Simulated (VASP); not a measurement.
# ZrO2 (Cubic zirconia): accuracy against cost in the SCF solver and PAW data sets, part 3 of 3

How sensitive are energy, pressure and forces of ZrO2 (Cubic zirconia) to the SCF solver and PAW data sets? The atoms are off their equilibrium sites, so that forces can be compared too. The series runs use r2SCAN. The atoms of the start are displaced at random from the sites of a Fm-3m cell.

VASP 6.6.1, plane waves and PAW; the level of theory is named at each step.

So far. Step 12 (PAW data sets: recommended 54: Zr sv O): With 24 valence electrons the pressure is 3.94 GPa, +0.00 GPa from the first of the series, after 14 cycles in 1.7 min. Step 13 (PAW data sets: GW 64: Zr sv GW O GW): With 24 valence electrons the pressure is 2.31 GPa, -1.63 GPa from the first of the series, after 15 cycles in 2.1 min.

The database entry behind the starting cell differs from later determinations by our own check (about 0.5 % short), so it need not match the best structure at ambient conditions.

## (14) PAW data sets: hard 64: Zr sv O h

This step: r2SCAN; plane waves and PAW (Zr_sv, O_h) (VASP 6.6.1).

INCAR

```
SYSTEM = ZrO2
PREC = Accurate
ENCUT = 1000
EDIFF = 1E-06
NELM = 100
ISMEAR = -1
SIGMA = 0.05
LREAL = .FALSE.
ALGO = Normal
METAGGA = R2SCAN
LASPH = .TRUE.
NBANDS = 18
LORBIT = 11
LWAVE = .FALSE.
LCHARG = .FALSE.
KPAR = 4
ISIF = 2
```

POSCAR

```
ZrO2
1.0
    0.0000000000      2.5350000000      2.5350000000
    2.5350000000      0.0000000000      2.5350000000
    2.5350000000      2.5350000000      0.0000000000
Zr O
1 2
Direct
   -0.0044950000      0.0068950000      0.0107050000
    0.2541490000      0.2634790000      0.2319500000
    0.7487740000      0.7515300000      0.7559040000
```

KPOINTS

```
Automatic mesh
0
Gamma
9 9 9
0 0 0
```

Potentials, in the order of the species: Zr_sv and O_h (PBE family, release 64).

Started as:

```
mpirun -np 4 vasp_std
```

What it wrote:

```text
[... set-up lines as in an earlier step ...]
 entering main loop
       N       E                     dE             d eps       ncg     rms          rms(c)
DAV:   1     0.281589605929E+03    0.28159E+03   -0.21200E+04 13140   0.235E+03
DAV:   2    -0.345717130191E+02   -0.31616E+03   -0.30590E+03 16530   0.472E+02
DAV:   3    -0.613892756569E+02   -0.26818E+02   -0.26537E+02 17282   0.130E+02
DAV:   4    -0.624708352309E+02   -0.10816E+01   -0.10796E+01 21064   0.214E+01
[...]
DAV:  12    -0.458395365078E+02   -0.51296E-05   -0.18702E-04 16932   0.130E-01    0.830E-02
DAV:  13    -0.458395322551E+02    0.42527E-05   -0.26325E-05 13434   0.600E-02    0.285E-03
DAV:  14    -0.458395328495E+02   -0.59441E-06   -0.92532E-07 11222   0.849E-03
   1 F= -.45839533E+02 E0= -.45839533E+02  d E =-.477954E-10
```

The job ended after 4.5 min (4 MPI ranks of Intel Xeon 6975P-C (Granite Rapids), shared host; peak memory 2.6 GiB).

From OUTCAR (step 14):

```text
  Total        0.7969608      0.8242180      0.8196494     -0.2945516      0.2159380      0.3338806
  in kB       39.1907592     40.5311395     40.3064737    -14.4846535     10.6188078     16.4186672
  external PRESSURE =      40.0094575 kB  Pullay stress =       0.0000000 kB

 POSITION                                       TOTAL-FORCE (eV/Angst)
 -----------------------------------------------------------------------------------
      0.04462      2.55074      2.54108        -0.202091     -0.114675      0.041134
      1.25591      1.23226      1.31219         0.377865      0.506026     -0.426355
      3.82135      3.81436      3.80327        -0.175774     -0.391350      0.385221
 -----------------------------------------------------------------------------------
    total drift:                                0.000070      0.000147      0.000021

  FREE ENERGIE OF THE ION-ELECTRON SYSTEM (eV)
  ---------------------------------------------------
  free  energy   TOTEN  =       -45.8395328495 eV

  energy  without entropy=      -45.8395328495  energy(sigma->0) =      -45.83953285

[... 1 part as in an earlier step ...]

[... 2 further parts left out ...]
[key lines of the parts left out:]
E-fermi :   8.4951
```

With 24 valence electrons the pressure is 4.00 GPa, +0.06 GPa from the first of the series, after 14 cycles in 4.5 min.

## (15) PAW data sets: soft 64: Zr sv O s

This step: r2SCAN; plane waves and PAW (Zr_sv, O_s) (VASP 6.6.1).

Changes to INCAR since step 14:

```diff
@@ -2,3 +2,3 @@
 PREC = Accurate
-ENCUT = 1000
+ENCUT = 400
 EDIFF = 1E-06
```

POSCAR is that of step 14.

KPOINTS is that of step 14.

PAW data sets: Zr_sv and O_s (PBE family, release 64).

Started as:

```
mpirun -np 4 vasp_std
```

What it wrote:

```text
[... set-up lines as in an earlier step ...]
 entering main loop
       N       E                     dE             d eps       ncg     rms          rms(c)
DAV:   1     0.162798989690E+03    0.16280E+03   -0.12256E+04 13164   0.117E+03
DAV:   2    -0.520925781474E+02   -0.21489E+03   -0.21006E+03 14390   0.394E+02
DAV:   3    -0.598588438272E+02   -0.77663E+01   -0.77320E+01 19340   0.717E+01
DAV:   4    -0.600795537113E+02   -0.22071E+00   -0.22044E+00 17588   0.913E+00
[...]
DAV:  12    -0.458148027900E+02    0.40993E-04   -0.15892E-04 13980   0.116E-01    0.555E-02
DAV:  13    -0.458148032767E+02   -0.48673E-06   -0.30749E-05 14324   0.565E-02    0.355E-02
DAV:  14    -0.458148036399E+02   -0.36323E-06   -0.39608E-06 13676   0.174E-02
   1 F= -.45814804E+02 E0= -.45814804E+02  d E =-.543335E-10
```

The job ended after 44 s (4 MPI ranks; peak memory 0.96 GiB; 2.6 min of CPU time).

From OUTCAR (step 15):

```text
  Total        0.6731382      0.7012035      0.6968853     -0.2950138      0.2164891      0.3352185
  in kB       33.1017475     34.4818676     34.2695176    -14.5073809     10.6459099     16.4844574
  external PRESSURE =      33.9510442 kB  Pullay stress =       0.0000000 kB

 POSITION                                       TOTAL-FORCE (eV/Angst)
 -----------------------------------------------------------------------------------
      0.04462      2.55074      2.54108        -0.211258     -0.119139      0.042690
      1.25591      1.23226      1.31219         0.381525      0.508009     -0.424996
      3.82135      3.81436      3.80327        -0.170267     -0.388870      0.382306
 -----------------------------------------------------------------------------------
    total drift:                               -0.002170      0.001349     -0.003684

  FREE ENERGIE OF THE ION-ELECTRON SYSTEM (eV)
  ---------------------------------------------------
  free  energy   TOTEN  =       -45.8148036399 eV

  energy  without entropy=      -45.8148036399  energy(sigma->0) =      -45.81480364

[... 1 part as in an earlier step ...]

[... 2 further parts left out ...]
[key lines of the parts left out:]
E-fermi :   8.3682
```

With 24 valence electrons the pressure is 3.40 GPa, -0.55 GPa from the first of the series, after 14 cycles in 44 s.

## (16) The PAW data sets series as a table

This step: convergence of r2SCAN results with the datasets; plane waves and PAW (VASP 6.6.1).

Derived from the runs above.

Differences are taken from the run with minimal 64: Zr_sv O. Results of the series, by row:

```tsv
setting	status	pressure (GPa)	largest force difference (meV/Å)	gap (eV)	SCF cycles	wall time (s)
minimal 64: Zr_sv O, 520 eV	converged	3.944	0	3.956	14	98
recommended 54: Zr_sv O, 520 eV	converged	3.944	0	3.956	14	104
gw 64: Zr_sv_GW O_GW, 540 eV	converged	2.312	5.571	3.969	15	125
hard 64: Zr_sv O_h, 1000 eV	converged	4.001	1.137	3.965	14	273
soft 64: Zr_sv O_s, 400 eV	converged	3.395	8.03	3.952	14	44
```

## (17) What came out

- fewest SCF cycles: ALGO = Normal (14)
- most SCF cycles among converged runs: ALGO = Damped (50)
- spread of the pressure over the SCF solver: 0.195 GPa
- spread of the energy over the SCF solver: 14.9 meV/atom
- spread of the pressure over the PAW data sets: 1.69 GPa

**Reading.** Among the SCF solver, ALGO = VeryFast moves the energy most against ALGO = Normal (+14.9 meV an atom, 6.2 meV/Å in forces), and ALGO = VeryFast the pressure (+0.13 GPa). No setting beats the 93 s of ALGO = Normal by a fifth or more; the slowest converged run is ALGO = VeryFast, at 5 min. On a shared host such times are rough. A difference of this size means that a solver ended in another electronic state, or stopped short of the minimum. The choice of data set moves the pressure between 2.31 GPa (gw 64: Zr_sv_GW O_GW) and 4.00 GPa (hard 64: Zr_sv O_h); the cutoffs differ too (1000, 400, 520 and 540 eV). The gap moves by up to 0.02 eV. Data sets differ in their zero of energy, so energies are not compared.

[Lines on the potential files, build, host, timing and source positions are cut from VASP's logs without a mark.]

[Logs are printed without paths, hosts, clocks, repeated set-up lines and the standing remarks that a program may print on its own settings, such as how far it seeks lower states.]

[Hosts, paths, dates, database ids (printed as entryN), source tags and the programs' standing remarks are cut or masked in the printed files.]

[A measured line is paired with the nearest computed mode of its activity, which favours agreement.]

[In band tables of VASP the shares of atoms and orbitals are scaled to a sum of 1 inside the atoms' spheres.]
